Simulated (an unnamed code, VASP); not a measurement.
**Ga2O3 (partly crystallised Ga2O3) in two plane-wave programs**

Wanted: the spread between two codes on one cell, functional and k mesh. The structure shown is the start of the unnamed-code relaxation below; VASP solves that cell, so the two are compared at the walk's first step.

Method: plane waves, with VASP 6.6.1 beside it; PBE, in the unnamed code.

### Step 1. The starting structure

The cell holds 95 atoms: 38 Ga and 57 O. Cell: a = 9.989 Å, b = 10.650 Å, c = 10.209 Å, α = 86.1°, β = 92.6°, γ = 87.0°. As first built, before any earlier steps moved the atoms or strained the cell (in the runner's words): 95 atoms (38 Fe, 57 O) placed at random at 4.7 g/cm^3, melted at 5000 K for 10 ps at fixed volume with the Morse and Coulomb pair potential with partial charges (Pedone, Malavasi, Menziani, Cormack and Segre, J. Phys. Chem. B 110, 11780 (2006)). Quenched from 5000 K to 300 K at 50 K/ps and fixed volume, held 5 ps, then minimised at fixed cell. Then Fe was replaced by Ga and the cell scaled by 1.003 (the potential has no terms for the new elements, so the cell is a start for a DFT relaxation).

### Step 2. The unnamed code: relaxation, PBE

The unnamed code runs on its PAW soft_1 files.

The two programs are compared at the cell with which this relaxation starts, whose forces are those of its first step.

Contents of input.yaml:

```yaml
crystal:
  lattice:
    - [9.9823, 0.27806, -0.23023]
    - [0.27806, 10.63995, 0.35535]
    - [-0.23023, 0.35535, 10.19991]
  atoms:
    - { symbol: Ga, position: [0.30848, 0.39985, 0.87719] }
    - { symbol: Ga, position: [0.52964, 0.78498, 0.12607] }
    - { symbol: Ga, position: [0.90043, 0.98721, 0.81511] }
    - { symbol: Ga, position: [0.9583, 0.24755, 0.76289] }
    - { symbol: Ga, position: [0.83777, 0.95272, 0.12856] }
    - { symbol: Ga, position: [0.09568, 0.49507, 0.02941] }
    - { symbol: Ga, position: [0.47056, 0.37628, 0.40298] }
    - { symbol: Ga, position: [0.84812, 0.37066, 0.35108] }
    - { symbol: Ga, position: [0.14055, 0.55226, 0.38404] }
    - { symbol: Ga, position: [0.69734, 0.4565, 0.6219] }
    - { symbol: Ga, position: [0.07379, 0.75775, 0.11371] }
    - { symbol: Ga, position: [0.17515, 0.04002, 0.71715] }
    - { symbol: Ga, position: [0.17228, 0.30235, 0.49427] }
    - { symbol: Ga, position: [0.27961, 0.83653, 0.33534] }
    - { symbol: Ga, position: [0.33523, 0.58758, 0.61446] }
    - { symbol: Ga, position: [0.48661, 0.20965, 0.70743] }
    - { symbol: Ga, position: [0.40094, 0.10036, 0.44046] }
    - { symbol: Ga, position: [0.7627, 0.56633, 0.08094] }
    - { symbol: Ga, position: [0.15422, 0.01648, 0.02525] }
    - { symbol: Ga, position: [0.36251, 0.56564, 0.16313] }
    - { symbol: Ga, position: [0.67243, 0.31865, 0.9196] }
    - { symbol: Ga, position: [0.26096, 0.27453, 0.19671] }
    - { symbol: Ga, position: [0.76521, 0.15287, 0.52634] }
    - { symbol: Ga, position: [0.03586, 0.50707, 0.68833] }
    - { symbol: Ga, position: [0.92948, 0.24074, 0.09484] }
    - { symbol: Ga, position: [0.8369, 0.69157, 0.34953] }
    - { symbol: Ga, position: [0.73429, 0.73371, 0.62969] }
    - { symbol: Ga, position: [0.95054, 0.72501, 0.86665] }
    - { symbol: Ga, position: [0.55372, 0.61676, 0.87432] }
    - { symbol: Ga, position: [0.01284, 0.81538, 0.5448] }
[... 59 atom lines left out ...]
    - { symbol: O, position: [0.91112, 0.79648, 0.20307] }
    - { symbol: O, position: [0.61027, 0.06346, 0.49752] }
    - { symbol: O, position: [0.68364, 0.59385, 0.74163] }
    - { symbol: O, position: [0.30555, 0.42142, 0.06543] }
    - { symbol: O, position: [0.70335, 0.33156, 0.47163] }
    - { symbol: O, position: [0.28225, 0.13489, 0.0799] }
kpoints:
  mp_grid: { grid: [1, 1, 1] }
hamiltonian:
  xc: pbe
  pseudopotentials: { kind: paw, paw: { folder: soft_1 } }
scf:
  occupations: { method: fixed }
output:
  forces: true
  eigenvalues: true
  stress: true
relax:
  f_tol: 0.05
  max_steps: 70
```

The run is started by

```
$ dft run input.yaml --threads 4 --pin off --max-ram 8192MiB --backend cpu --events-out ev --progress --plain --runs-dir out
```

Numbers of over 12 decimals in the logs are rounded to 6 here.

The program printed:

```text
Warning: output.stress: scf.convergence.dr2_threshold = 1e-7 eV (the SCF's general default) is looser than the 9.5e-9 eV advised for a printed stress (1e-10 eV for each atom of the cell: 95). What an SCF threshold leaves in a stress goes as its square root, and in the free energy as the threshold itself, and one threshold admits the most on a small cell: [figures from the program's tests cut] Every solve of this run  [...]
Engine: dft, aarch64-unknown-linux-gnu
Pseudopotentials: kind: paw
Pseudopotential: Ga, paw, valence charge 13, recommended cutoff 420 eV (normal), soft_1/Ga.paw
Pseudopotential: O, paw, valence charge 6, recommended cutoff 420 eV (normal), soft_1/O.paw
Functional definition: PBE
  parameter kappa = 0.804
  parameter beta = 0.066725
  exchange = pbe_x(kappa = kappa, mu = beta*pi^2/3)
  correlation = pbe_c(beta = beta)
Crystal: 95 atoms, lattice volume = 1080.686 Å³
Basis set: ecut = 420 eV, 21115 PW (Γ), exchange–correlation on 144×144×144 points (8 copies of the dense FFT grid, shifted against one another)
Bands: 513, of which v1, the nominal top of the filled ones, is band 418 counted from 1 (417 counted from 0)
Symmetry: 1 space group operations
Space group: P1 (ITA 1), of the structure as read, at distance tolerance 1.0e-4 Å
k-points: 1
Non-local potential: Ga, projectors of the file, l = 0: 2, l = 1: 2, l = 2: 3, l = 3: 1
Non-local potential: O, projectors of the file, l = 0: 2, l = 1: 2, l = 2: 1
PAW form: soft (Blöchl's): semilocal exchange-correlation on the pseudo side does not see the compensation charge
PAW one-centre angular grid: Ga, 590 points (default); XC on 64 Gauss nodes
PAW one-centre angular grid: O, 110 points (default); XC on 64 Gauss nodes
Initial density: superposition of atomic densities (chi_scale 0.1, normalization cell, long waves kept (reshape's long-wave potential 0.11 eV rms))
Initial wavefunctions: pseudopotential atomic-orbital guess
Functional: x = pbe(κ = 0.804, μ = 0.219515), c = pbe(β = 0.066725)
SCF iter   1: F=—  HF=-176143.834309 eV  |F-HF|=—  |Δ(HF+E_count)|=         —  Δρ=1.15e-1  dr2=6.72e1  ethr=3.10e-3  ⟨swp⟩=4.0  Hψ=1363  notcnv=0  defer=88
preconditioner: auto → Resta (q_TF=auto, 2.614 Å⁻¹)  ε∞=4.3  [insulator: Δε(μ)=1.990 eV  Ē_g=18.105 eV  n_scr=324 (ndim 8)  ℏωp=32.7 eV  f_vac=0.009  ε∞_Penn≈4.3]
SCF iter   2: F=—  HF=-176126.565550 eV  |F-HF|=—  |Δ(HF+E_count)|=    1.73e1  Δρ=5.17e-2  dr2=1.37e1  ethr=3.10e-3  ⟨swp⟩=2.0  Hψ=958  notcnv=0  defer=88
SCF iter   3: F=—  HF=-176121.634243 eV  |F-HF|=—  |Δ(HF+E_count)|=    4.93e0  Δρ=1.57e-2  dr2=2.12e0  ethr=1.63e-3  ⟨swp⟩=3.0  Hψ=839  notcnv=0  defer=88
SCF iter   4: F=—  HF=-176121.068941 eV  |F-HF|=—  |Δ(HF+E_count)|=   5.65e-1  Δρ=4.82e-3  dr2=2.12e-1  ethr=2.53e-4  ⟨swp⟩=2.0  Hψ=799  notcnv=0  defer=93
SCF iter   5: F=—  HF=-176121.203849 eV  |F-HF|=—  |Δ(HF+E_count)|=   1.35e-1  Δρ=3.13e-3  dr2=8.00e-2  ethr=2.54e-5  ⟨swp⟩=2.0  Hψ=1008  notcnv=0  defer=93
SCF iter   6: F=—  HF=-176121.230847 eV  |F-HF|=—  |Δ(HF+E_count)|=   2.70e-2  Δρ=8.60e-4  dr2=6.22e-3  ethr=9.57e-6  ⟨swp⟩=2.0  Hψ=844  notcnv=0  defer=93
SCF iter   7: F=—  HF=-176121.233604 eV  |F-HF|=—  |Δ(HF+E_count)|=   2.76e-3  Δρ=4.78e-4  dr2=2.20e-3  ethr=7.44e-7  ⟨swp⟩=2.0  Hψ=845  notcnv=0  defer=93
SCF iter   8: F=—  HF=-176121.233803 eV  |F-HF|=—  |Δ(HF+E_count)|=   1.99e-4  Δρ=9.94e-5  dr2=1.16e-4  ethr=2.63e-7  ⟨swp⟩=2.0  Hψ=801  notcnv=0  defer=93
SCF iter   9: F=—  HF=-176121.233933 eV  |F-HF|=—  |Δ(HF+E_count)|=   1.30e-4  Δρ=7.62e-5  dr2=5.33e-5  ethr=1.39e-8  ⟨swp⟩=2.0  Hψ=843  notcnv=0  defer=93
SCF iter  10: F=-176121.233932 eV  HF=-176121.233928 eV  |F-HF|=3.92e-6  |Δ(HF+E_count)|=   4.50e-6  Δρ=1.78e-5  dr2=3.75e-6  ethr=6.37e-9  ⟨swp⟩=10.0  Hψ=2376  notcnv=0
SCF 1 converged in 10 iterations: F = -176121.233932 eV  dr2 = 3.75e-6
  greatest PAW one-centre occupation: 0.998 electrons in one spin orbital (limit 2), on the Ga atom at site 6 (counted from 0), in its partial waves of l = 2
[...]
--- Relaxed structure (6 steps of the walk, 6 accepted, 0 SCFs on fresh bases) ---
  F+E_penalty+E_count = -176121.41106894 eV   max|allowed force component| = 4.423e-2 eV/Å
  atoms:
    - { symbol: Ga, position: [0.311911, 0.402861, 0.881410] }
    - { symbol: Ga, position: [0.529855, 0.786610, 0.124470] }
    - { symbol: Ga, position: [0.900613, 0.983709, 0.813131] }
    - { symbol: Ga, position: [0.956585, 0.243641, 0.763977] }
    - { symbol: Ga, position: [0.835730, 0.955115, 0.127438] }
    - { symbol: Ga, position: [0.097399, 0.495600, 0.031878] }
    - { symbol: Ga, position: [0.458392, 0.378189, 0.405721] }
    - { symbol: Ga, position: [0.841847, 0.379296, 0.350473] }
    - { symbol: Ga, position: [0.139733, 0.553327, 0.387344] }
    - { symbol: Ga, position: [0.701293, 0.455271, 0.622806] }
    - { symbol: Ga, position: [0.071829, 0.759605, 0.112857] }
    - { symbol: Ga, position: [0.173659, 0.037241, 0.713839] }
    - { symbol: Ga, position: [0.157312, 0.298241, 0.487444] }
    - { symbol: Ga, position: [0.279771, 0.836678, 0.334163] }
    - { symbol: Ga, position: [0.333573, 0.586338, 0.614759] }
    - { symbol: Ga, position: [0.490548, 0.213524, 0.710395] }
    - { symbol: Ga, position: [0.402436, 0.099902, 0.444065] }
    - { symbol: Ga, position: [0.764264, 0.570783, 0.077979] }
    - { symbol: Ga, position: [0.158407, 0.015478, 0.020654] }
    - { symbol: Ga, position: [0.359853, 0.570951, 0.161828] }
    - { symbol: Ga, position: [0.675833, 0.320016, 0.921910] }
    - { symbol: Ga, position: [0.261077, 0.272205, 0.196764] }
    - { symbol: Ga, position: [0.770326, 0.151436, 0.524692] }
    - { symbol: Ga, position: [0.038883, 0.505077, 0.694092] }
[...]
- { symbol: Ga, position: [0.632126, 0.911932, 0.886819] }
    - { symbol: Ga, position: [0.423371, 0.857124, 0.646846] }
    - { symbol: Ga, position: [0.048972, 0.064076, 0.347565] }
    - { symbol: Ga, position: [0.629030, 0.917712, 0.394244] }
    - { symbol: Ga, position: [0.437227, 0.104264, 0.966446] }
    - { symbol: Ga, position: [0.290117, 0.764757, 0.878490] }
    - { symbol: Ga, position: [0.547091, 0.636858, 0.396235] }
    - { symbol: Ga, position: [0.627894, 0.184985, 0.205462] }
    - { symbol: O, position: [0.00467815, 0.668739, 0.436722] }
    - { symbol: O, position: [0.649750, 0.768401, 0.293176] }
    - { symbol: O, position: [0.554844, 0.792376, 0.538124] }
    - { symbol: O, position: [0.860726, 0.280607, 0.930935] }
    - { symbol: O, position: [0.509958, 0.501851, 0.274565] }
    - { symbol: O, position: [0.639939, 0.477758, 0.986976] }
    - { symbol: O, position: [0.817077, 0.836505, 0.490545] }
    - { symbol: O, position: [0.831340, 0.129072, 0.700091] }
    - { symbol: O, position: [0.530682, 0.060531, 0.804661] }
    - { symbol: O, position: [0.420546, 0.952074, 0.356479] }
    - { symbol: O, position: [0.116734, 0.907686, 0.414870] }
    - { symbol: O, position: [0.274675, 0.673857, 0.441937] }
    - { symbol: O, position: [0.328573, 0.0097802, 0.605512] }
    - { symbol: O, position: [0.989946, 0.866311, 0.961074] }
    - { symbol: O, position: [0.989049, 0.071730, 0.156822] }
    - { symbol: O, position: [0.465556, 0.229224, 0.289826] }
    - { symbol: O, position: [0.781432, 0.289507, 0.201424] }
    - { symbol: O, position: [0.155075, 0.598241, 0.192494] }
    - { symbol: O, position: [0.267993, 0.397999, 0.353966] }
    - { symbol: O, position: [0.707072, 0.020643, 0.244478] }
    - { symbol: O, position: [0.773318, 0.0081214, 0.957828] }
    - { symbol: O, position: [0.728675, 0.597885, 0.489147] }
    - { symbol: O, position: [0.413024, 0.672004, 0.00846783] }
    - { symbol: O, position: [0.488754, 0.510452, 0.531972] }
[...]
- { symbol: O, position: [0.412447, 0.248949, 0.542180] }
    - { symbol: O, position: [0.122955, 0.432970, 0.857802] }
    - { symbol: O, position: [0.908640, 0.798852, 0.200372] }
    - { symbol: O, position: [0.615417, 0.063354, 0.492453] }
    - { symbol: O, position: [0.682932, 0.594351, 0.738839] }
    - { symbol: O, position: [0.305082, 0.423064, 0.069228] }
    - { symbol: O, position: [0.712047, 0.331099, 0.476515] }
    - { symbol: O, position: [0.283877, 0.134542, 0.076921] }
```

The job ended after 1.8 min (4 threads of Arm Neoverse V2, shared host; peak memory 1.7 GiB).

### Step 3. VASP: single point, PBE, start cell, pair 1

The same cell, functional and mesh now go to VASP, with its own data sets.

Lines of VASP's logs that name or quote its potential files are left out.

Contents of INCAR:

```
SYSTEM = Ga2O3
PREC = Accurate
ENCUT = 520
EDIFF = 1E-06
NELM = 120
ISMEAR = 0
SIGMA = 0.01
LREAL = Auto
ALGO = Normal
GGA = PE
NBANDS = 488
LORBIT = 11
LWAVE = .FALSE.
LCHARG = .FALSE.
ISIF = 2
LASPH = .TRUE.
GGA_COMPAT = .FALSE.
EFERMI = MIDGAP
NCORE = 2
```

Contents of POSCAR:

```
Ga2O3
1.0
    9.9823000000      0.2780600000     -0.2302300000
    0.2780600000     10.6399500000      0.3553500000
   -0.2302300000      0.3553500000     10.1999100000
Ga O
38 57
Direct
    0.3084831960      0.3998528711      0.8771875799
    0.5296428627      0.7849781911      0.1260695120
    0.9004295313      0.9872113035      0.8151052661
    0.9582966512      0.2475523625      0.7628852515
    0.8377715068      0.9527172926      0.1285630995
    0.0956805407      0.4950721897      0.0294124780
    0.4705578885      0.3762760987      0.4029767744
    0.8481173920      0.3706612797      0.3510763900
    0.1405544077      0.5522626929      0.3840439076
    0.6973389558      0.4564970214      0.6219007943
    0.0737886571      0.7577456442      0.1137091845
    0.1751481194      0.0400244174      0.7171535508
    0.1722774818      0.3023470185      0.4942714624
    0.2796149792      0.8365253534      0.3353379071
    0.3352318935      0.5875812791      0.6144645817
    0.4866088402      0.2096539908      0.7074308898
    0.4009398235      0.1003573720      0.4404594142
    0.7626959021      0.5663338514      0.0809368655
    0.1542160540      0.0164799696      0.0252501252
    0.3625094449      0.5656352342      0.1631349756
    0.6724318140      0.3186520826      0.9196042866
    0.2609573011      0.2745254630      0.1967103216
    0.7652118268      0.1528662379      0.5263432424
    0.0358611417      0.5070730261      0.6883264569
    0.9294846882      0.2407385810      0.0948389550
    0.8368985952      0.6915716777      0.3495255515
    0.7342853070      0.7337126664      0.6296849394
    0.9505357114      0.7250063578      0.8666459633
    0.5537198723      0.6167643627      0.8743229803
    0.0128431225      0.8153829836      0.5447999569
[... 59 atom lines left out ...]
    0.9111211817      0.7964784815      0.2030742233
    0.6102699859      0.0634603408      0.4975192749
    0.6836419350      0.5938531626      0.7416309714
    0.3055492457      0.4214200168      0.0654314597
    0.7033541221      0.3315551797      0.4716330915
    0.2822483023      0.1348903341      0.0798976409
```

Contents of KPOINTS:

```
Automatic mesh
0
Gamma
1 1 1
0 0 0
```

PAW data sets: Ga_d and O (PBE family, release 64).

The run is started by

```
$ mpirun -np 8 vasp_gam
```

The program printed:

```text
[banner, memory and clock lines left out]
running    8 mpi-ranks, on    1 nodes
[...]
LDA part: xc-table for (Slater+PW92), standard interpolation
 POSCAR, INCAR and KPOINTS ok, starting setup
[...]
entering main loop
       N       E                     dE             d eps       ncg     rms          rms(c)
DAV:   1     0.241884350294E+05    0.24188E+05   -0.29443E+05   992   0.359E+03
DAV:   2     0.581596681190E+04   -0.18372E+05   -0.17459E+05   976   0.105E+03
DAV:   3     0.281777855491E+03   -0.55342E+04   -0.51924E+04  1240   0.390E+02
DAV:   4    -0.556719915442E+03   -0.83850E+03   -0.81341E+03  1128   0.157E+02
[...]
DAV:  20    -0.556787342265E+03    0.28659E-05   -0.47144E-06   960   0.338E-02    0.382E-03
DAV:  21    -0.556787344357E+03   -0.20920E-05   -0.28823E-05  1360   0.168E-02    0.378E-03
DAV:  22    -0.556787344200E+03    0.15687E-06   -0.19175E-06   616   0.845E-03
   1 F= -.55678734E+03 E0= -.55678734E+03  d E =0.000000E+00
```

From OUTCAR (step 3):

```text
  Total      -27.9533533    -29.4650849    -29.0603216      0.3916689      1.4889904      0.1757513
  in kB      -41.4424148    -43.6836416    -43.0835574      0.5806711      2.2075118      0.2605612
  external PRESSURE =     -42.7365379 kB  Pullay stress =       0.0000000 kB

 POSITION                                       TOTAL-FORCE (eV/Angst)
 -----------------------------------------------------------------------------------
      2.98860      4.65190      9.01830        -0.024529     -0.001241     -0.038461
      5.47630      8.54420      1.44290         0.008990      0.024460     -0.061884
      9.07520     11.04390      8.45750         0.023893      0.012058     -0.001261
      9.45920      3.17150      7.64870        -0.095007     -0.051406     -0.052572
      8.59820     10.41550      1.45700        -0.004817     -0.012802     -0.026453
      1.08600      5.30460      0.45390        -0.028844     -0.025105     -0.038349
      4.70910      4.27760      4.13570        -0.096720      0.059999     -0.056135
      8.48840      4.30440      3.51740         0.056468      0.005179     -0.029564
      1.46820      6.05160      4.08110        -0.036011      0.056936      0.049928
[...]
6.46340     10.07680      4.22180        -0.018291      0.019217      0.022143
      4.10770      1.52420      9.77270         0.068325      0.025971     -0.001208
      2.91880      8.55040      9.16810        -0.022208     -0.029976     -0.004826
      5.56810      7.08010      4.12980         0.046241     -0.049377     -0.002063
[...]
-----------------------------------------------------------------------------------
    total drift:                                0.025404     -0.000206     -0.021543

  FREE ENERGIE OF THE ION-ELECTRON SYSTEM (eV)
  ---------------------------------------------------
  free  energy   TOTEN  =      -556.7873441997 eV

  energy  without entropy=     -556.7873441997  energy(sigma->0) =     -556.78734420

[... 3 further parts left out ...]
[key lines of the parts left out:]
E-fermi :   4.0409
```

The run ends at a pressure of -4.27 GPa, with forces up to 0.24 eV/Å.

### Step 4. Differences

Known differences besides the potentials themselves: fixed occupations in the unnamed code, narrow Gaussian smearing in VASP; the cutoff is 420 eV in the unnamed code and 520 eV in VASP (PREC = Accurate, projectors in real space). Total energies have different zeros and are not compared.

Forces on 9 of the 95 atoms, those with the largest forces and the largest differences (eV/Å; atoms numbered as in POSCAR):

| atom | unnamed code x, y, z | VASP x, y, z |
| --- | --- | --- |
| Ga7 | -0.143, 0.069, -0.074 | -0.097, 0.060, -0.056 |
| O43 | -0.233, 0.056, 0.165 | -0.189, 0.044, 0.138 |
| O45 | 0.001, -0.208, 0.076 | -0.011, -0.174, 0.056 |
| O52 | -0.038, -0.155, -0.049 | -0.032, -0.107, -0.027 |
| O59 | 0.039, -0.240, 0.021 | 0.038, -0.199, 0.024 |
| O63 | -0.132, -0.151, 0.114 | -0.113, -0.118, 0.085 |
| O66 | 0.175, -0.002, 0.109 | 0.147, 0.006, 0.094 |
| O77 | 0.240, 0.002, 0.074 | 0.195, -0.004, 0.053 |
| O81 | 0.175, 0.106, 0.021 | 0.140, 0.107, 0.022 |

The forces differ by 15 meV/Å r.m.s., which is 25.3 % of the r.m.s. force of 0.061 eV/Å (both taken over all components).

### Step 5. The unnamed code: relaxation, PBE

The two programs are compared at the cell with which this relaxation starts, whose forces are those of its first step. The cell compared in this pair holds 944.29 Å³, against 1080.69 Å³ for the pair before.

The structure compared here is the start of the unnamed-code relaxation; VASP solves that cell, so the two are compared at the walk's first step.

input.yaml: that of step 2 with these lines changed.

```diff
@@ -2,5 +2,5 @@
   lattice:
-    - [9.9823, 0.27806, -0.23023]
-    - [0.27806, 10.63995, 0.35535]
-    - [-0.23023, 0.35535, 10.19991]
+    - [9.54331, 0.26583, -0.2201]
+    - [0.26583, 10.17204, 0.33973]
+    - [-0.2201, 0.33973, 9.75135]
   atoms:
```

The run is started by

```
$ dft run input.yaml --threads 4 --pin off --max-ram 8192MiB --backend cpu --events-out ev --progress --plain --runs-dir out
```

The program printed:

```text
[...]
Crystal: 95 atoms, lattice volume = 944.289 Å³
Basis set: ecut = 420 eV, 18449 PW (Γ), exchange–correlation on 128×144×144 points (8 copies of the dense FFT grid, shifted against one another)
Bands: 513, of which v1, the nominal top of the filled ones, is band 418 counted from 1 (417 counted from 0)
Symmetry: 1 space group operations
[...]
k-points: 1
[...]
- { symbol: O, position: [0.660689, 0.770459, 0.291185] }
    - { symbol: O, position: [0.557472, 0.794544, 0.546341] }
    - { symbol: O, position: [0.850387, 0.319025, 0.917446] }
    - { symbol: O, position: [0.556965, 0.500832, 0.255178] }
    - { symbol: O, position: [0.614084, 0.469006, 0.997782] }
    - { symbol: O, position: [0.826756, 0.850649, 0.496087] }
    - { symbol: O, position: [0.824002, 0.146551, 0.714010] }
[...]
- { symbol: O, position: [0.688652, 0.590891, 0.751601] }
    - { symbol: O, position: [0.302281, 0.415214, 0.042467] }
    - { symbol: O, position: [0.695195, 0.330219, 0.462203] }
    - { symbol: O, position: [0.282194, 0.130792, 0.086840] }
```

The job ended after 2 min (4 threads of Arm Neoverse V2, shared host; peak memory 1.6 GiB).

[end of part 1 of 2]

[Lines on the potential files, build, host, timing and source positions are cut from VASP's logs without a mark.]

[Logs are printed without paths, hosts, clocks, repeated set-up lines and the standing remarks that a program may print on its own settings, such as how far it seeks lower states.]

[Hosts, paths, dates, database ids (printed as entryN), source tags and the programs' standing remarks are cut or masked in the printed files.]

[VASP runs that did not converge can be left out without a line of their own.]
